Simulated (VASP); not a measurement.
# Mn3IrN (Pm-3m) in VASP: a series of runs, part 2 of 3

VASP 6.6.1.

## 4. Single point, r2SCAN

POSCAR

```
Mn3IrN
1.0
    3.9074180000      0.0000000000      0.0000000000
    0.0000000000      3.9074180000      0.0000000000
    0.0000000000      0.0000000000      3.9074180000
Ir Mn N
1 3 1
Direct
    0.0000000000      0.0000000000      0.0000000000
    0.0000000000      0.5000000000      0.5000000000
    0.5000000000      0.0000000000      0.5000000000
    0.5000000000      0.5000000000      0.0000000000
    0.5000000000      0.5000000000      0.5000000000
```

INCAR.step1

```
ALGO = Normal ; EDIFF = 1E-4
ENCUT = 520 ; GGA = PE
ISMEAR = -1 ; LASPH = True
LCHARG = False ; LREAL = False
LWAVE = True ; NBANDS = 34
NELM = 100 ; PREC = Accurate
SIGMA = 0.1
```

INCAR.step2

```
ALGO = Normal ; EDIFF = 1E-6
ENCUT = 520 ; ISIF = 2
ISMEAR = -1 ; ISTART = 1
LASPH = True ; LCHARG = False
LMIXTAU = True ; LREAL = False
LWAVE = False ; METAGGA = R2SCAN
NBANDS = 34 ; NELM = 100
PREC = Accurate ; SIGMA = 0.1
```

KPOINTS

```
k-points
0
Gamma
  5 5 5
```

Potentials or basis: VASP PAW PBE potentials, release 64 (Ir, Mn_pv, N).

On the command line:

```bash
> cat potpaw_PBE.64/Ir/POTCAR potpaw_PBE.64/Mn_pv/POTCAR potpaw_PBE.64/N/POTCAR > POTCAR
> cp INCAR.step1 INCAR
> mpirun -np 1 vasp_std > vasp.out
> cp INCAR.step2 INCAR
> mpirun -np 1 vasp_std > vasp.out
```

OUTCAR:

```text
EDIFF = 1E-6
   ENCUT = 520
   ISIF = 2
   ISMEAR = -1
   ISTART = 1
   LASPH = True
   LREAL = False
   METAGGA = R2SCAN
   NELM = 100
   PREC = Accurate

 ion  position               nearest neighbor table
   1  0.000  0.000  0.000-   2 2.76   3 2.76   4 2.76   2 2.76   3 2.76   2 2.76   4 2.76   2 2.76
                             3 2.76   4 2.76   3 2.76   4 2.76
   2  0.000  0.500  0.500-   5 1.95   5 1.95   4 2.76   1 2.76   1 2.76   4 2.76   1 2.76   3 2.76
                             1 2.76   3 2.76   4 2.76   3 2.76   4 2.76   3 2.76
   3  0.500  0.000  0.500-   5 1.95   5 1.95   4 2.76   1 2.76   1 2.76   4 2.76   2 2.76   4 2.76
                             2 2.76   4 2.76   1 2.76   2 2.76   1 2.76   2 2.76
   4  0.500  0.500  0.000-   5 1.95   5 1.95   3 2.76   1 2.76   2 2.76   3 2.76   2 2.76   1 2.76
                             3 2.76   3 2.76   1 2.76   2 2.76   2 2.76   1 2.76
   5  0.500  0.500  0.500-   2 1.95   3 1.95   4 1.95   4 1.95   3 1.95   2 1.95

  LATTYP: Found a simple cubic cell.
 ALAT       =     3.9074180000

  Lattice vectors:

 A1 = (   3.9074180000,   0.0000000000,   0.0000000000)
 A2 = (   0.0000000000,   3.9074180000,   0.0000000000)
 A3 = (   0.0000000000,   0.0000000000,   3.9074180000)

Analysis of symmetry for initial positions (statically):
=====================================================================
 Subroutine PRICEL returns:
 Original cell was already a primitive cell.

 Routine SETGRP: Setting up the symmetry group for a
 simple cubic supercell.

 Subroutine GETGRP returns: Found 48 space group operations
[... 9 lines left out ...]

 Routine SETGRP: Setting up the symmetry group for a
 simple cubic supercell.

 Subroutine GETGRP returns: Found 48 space group operations
[... 11 lines left out ...]
                                     Primitive cell

  volume of cell :      59.6581

  direct lattice vectors                    reciprocal lattice vectors
     3.907418000  0.000000000  0.000000000     0.255923477  0.000000000  0.000000000
     0.000000000  3.907418000  0.000000000     0.000000000  0.255923477  0.000000000
     0.000000000  0.000000000  3.907418000     0.000000000  0.000000000  0.255923477

  length of vectors
     3.907418000  3.907418000  3.907418000     0.255923477  0.255923477  0.255923477

  position of ions in fractional coordinates (direct lattice)
     0.000000000  0.000000000  0.000000000
     0.000000000  0.500000000  0.500000000
     0.500000000  0.000000000  0.500000000
     0.500000000  0.500000000  0.000000000
     0.500000000  0.500000000  0.500000000

  ion indices of the primitive-cell ions
   primitive index   ion index
                 1           1
                 2           2
                 3           3
                 4           4
                 5           5

----------------------------------------------------------------------------------------

 KPOINTS: k-points

Automatic generation of k-mesh.
 Grid dimensions read from file:
 generate k-points for:    5    5    5

 Generating k-lattice:

  Cartesian coordinates                     Fractional coordinates (reciprocal lattice)
     0.051184695  0.000000000  0.000000000     0.200000000  0.000000000  0.000000000
     0.000000000  0.051184695  0.000000000     0.000000000  0.200000000  0.000000000
     0.000000000  0.000000000  0.051184695     0.000000000  0.000000000  0.200000000

  Length of vectors
     0.051184695  0.051184695  0.051184695

  Shift w.r.t. Gamma in fractional coordinates (k-lattice)
     0.000000000  0.000000000  0.000000000

 Subroutine IBZKPT returns following result:
 ===========================================

 Found     10 irreducible k-points:

 Following reciprocal coordinates:
            Coordinates               Weight
  0.000000  0.000000  0.000000      1.000000
  0.200000  0.000000  0.000000      6.000000
  0.400000  0.000000  0.000000      6.000000
  0.200000  0.200000  0.000000     12.000000
  0.400000  0.200000  0.000000     24.000000
  0.400000  0.400000  0.000000     12.000000
  0.200000  0.200000  0.200000      8.000000
  0.400000  0.200000  0.200000     24.000000
  0.400000  0.400000  0.200000     24.000000
  0.400000  0.400000  0.400000      8.000000
   k-points           NKPTS =     10   k-points in BZ     NKDIM =     10   number of bands    NBANDS=     34
   number of dos      NEDOS =    301   number of ions     NIONS =      5
   total plane-waves  NPLWV =  27000
   dimension x,y,z NGX =    30 NGY =   30 NGZ =   30
   dimension x,y,z NGXF=    60 NGYF=   60 NGZF=   60
   ions per type =               1   3   1
   NGX,Y,Z   is equivalent  to a cutoff of  12.76, 12.76, 12.76 a.u.
   NGXF,Y,Z  is equivalent  to a cutoff of  25.53, 25.53, 25.53 a.u.
 SYSTEM =  unknown system
   PREC   = accura    normal or accurate (medium, high low for compatibility)
   ISTART =      1    job   : 0-new  1-cont  2-samecut
   ICHARG =      0    charge: 1-file 2-atom 10-const
   ISPIN  =      1    spin polarized calculation?
   LNONCOLLINEAR =      F non collinear calculations
   LSORBIT =      F    spin-orbit coupling
   LASPH  =      T    aspherical Exc in radial PAW
   ENCUT  =  520.0 eV  38.22 Ry    6.18 a.u.   7.27  7.27  7.27*2*pi/ulx,y,z
   NELM   =    100;   NELMIN=  2; NELMDL=  0     # of ELM steps
   EDIFF  = 0.1E-05   stopping-criterion for ELM
   LREAL  =      F    real-space projection
   EDIFFG = 0.1E-04   stopping-criterion for IOM
   NSW    =      0    number of steps for IOM
   IBRION =     -1    ionic relax: 0-MD 1-quasi-New 2-CG
   NFREE  =      0    steps in history (QN), initial steepest desc. (CG)
   ISIF   =      2    stress and relaxation
   ISYM   =      2    0-nonsym 1-usesym 2-fastsym
   POTIM  = 0.5000    time-step for ionic-motion
   TEBEG  =    0.0;   TEEND  =   0.0 temperature during run
   PSTRESS=    0.0 pullay stress
   NELECT =      53.0000    total number of electrons
   NUPDOWN=      -1.0000    fix difference up-down
   EMIN   =  10.00;   EMAX   =-10.00  energy-range for DOS
   EFERMI =   0.00;   METHOD = LEGACY
   ISMEAR =    -1;   SIGMA  =   0.10  broadening in eV -4-tet -1-fermi 0-gaus
   EFERMI_NEDOS =   21; number of points for ismear=-14 and -15
   IALGO  =     38    algorithm
   IMIX   =      4    mixing-type and parameters
     AMIX     =   0.40;   BMIX     =  1.00
     AMIX_MAG =   1.60;   BMIX_MAG =  1.00
  volume/ion in A,a.u.               =      11.93        80.52
  Fermi-wavevector in a.u.,A,eV,Ry     =   1.573778  2.974010 33.698617  2.476778
  Thomas-Fermi vector in A             =   2.675012
   LORBIT       =      0    0 simple, 1 ext, 2 COOP (PROOUT), +10 PAW based schemes
   METAGGA = R2SCAN    functional components
   LHFCALC =     F    Hartree Fock is set to
   AEXX    =    0.0000 exact exchange contribution
   IVDW    =     0    specifies the selected vdW correction
   LEPSILON=     F    determine dielectric tensor
   LRPA    =     F    only Hartree local field effects (RPA)
 non-spin polarized calculation
  energy-cutoff  :      520.00
  volume of cell :       59.66
 maximum number of plane-waves:      1611
 NGX is ok and might be reduce to    30
   NGX = 15   NGY = 15   NGZ = 15

 number of electron      52.9999897 magnetization

 Free energy of the ion-electron system (eV)
  ---------------------------------------------------
  ext. energy  EPLUGINS =         0.00000000
  ---------------------------------------------------
  free energy    TOTEN  =      -104.67100218 eV

  energy without entropy =     -104.41686206  energy(sigma->0) =     -104.54393212

 E-fermi :   8.4496     XC(G=0): -14.2807

 val. band max:        8.4233464828   @ k =   0.4000   0.2000   0.0000
 cond. band min:       8.4874041309   @ k =   0.2000   0.2000   0.0000
 fundamental gap:      0.0640576481
 Fermi energy:         8.4496313044

 k-point     1 :       0.0000    0.0000    0.0000
  band No.  band energies     occupation
      1     -41.9392      2.00000
      2     -41.9392      2.00000
      3     -41.9392      2.00000
      4     -41.5158      2.00000
      5     -41.5158      2.00000
      6     -41.5158      2.00000
[... 26 lines left out ...]
     33       9.8458      0.00000
     34      11.4101      0.00000
[... 302 lines left out ...]
      4     -41.5945      2.00000
      5     -41.5921      2.00000
      6     -41.5921      2.00000
[... 26 lines left out ...]
     33      10.1214      0.00000
     34      11.8213      0.00000

------------------------ aborting loop because EDIFF is reached ----------------------------------------

  FORCE on cell =-STRESS in cart. coord.  units (eV):
  Direction    XX          YY          ZZ          XY          YZ          ZX
  --------------------------------------------------------------------------------------
  -------------------------------------------------------------------------------------
  Total      -12.2567026    -12.2567026    -12.2567026      0.0000000      0.0000000     -0.0000000
  in kB     -329.1657287   -329.1657287   -329.1657287      0.0000000      0.0000000     -0.0000000
  external PRESSURE =    -329.1657287 kB  Pullay stress =       0.0000000 kB

 VOLUME and BASIS-vectors are now :
 -----------------------------------------------------------------------------
  energy-cutoff  :      520.00
  volume of cell :       59.66
      direct lattice vectors                 reciprocal lattice vectors
     3.907418000  0.000000000  0.000000000     0.255923477  0.000000000  0.000000000
     0.000000000  3.907418000  0.000000000     0.000000000  0.255923477  0.000000000
     0.000000000  0.000000000  3.907418000     0.000000000  0.000000000  0.255923477

 POSITION                                       TOTAL-FORCE (eV/Angst)
 -----------------------------------------------------------------------------------
      0.00000      0.00000      0.00000         0.000000      0.000000      0.000000
      0.00000      1.95371      1.95371         0.000000      0.000000      0.000000
      1.95371      0.00000      1.95371         0.000000      0.000000      0.000000
      1.95371      1.95371      0.00000         0.000000      0.000000      0.000000
      1.95371      1.95371      1.95371         0.000000      0.000000      0.000000
 -----------------------------------------------------------------------------------
    total drift:                                0.000000      0.000000     -0.000000

  FREE ENERGIE OF THE ION-ELECTRON SYSTEM (eV)
  ---------------------------------------------------
  free  energy   TOTEN  =      -104.6710021758 eV

  energy  without entropy=     -104.4168620645  energy(sigma->0) =     -104.54393212
```

Run time: 82 s. Hardware: 1 thread of AMD EPYC 9R45 (Zen 5), shared host; peak memory 0.15 GiB.

Results:

```
Free energy            : -104.6710 eV
Pressure               : -32.9 GPa
Band gap on the k mesh : zero (an odd number of electrons rules out a gap without spin polarisation)
```

Caveat: the cell stands under tension; the PAW data sets were made with another functional, which shifts forces and pressure a little; spin-orbit coupling is left out, which moves the levels of the heavy elements; the run has no spin polarisation. Spin polarisation is off, so any magnetic state and its effect on volume and gap are missing.

(Part 2 of 3 ends here.)
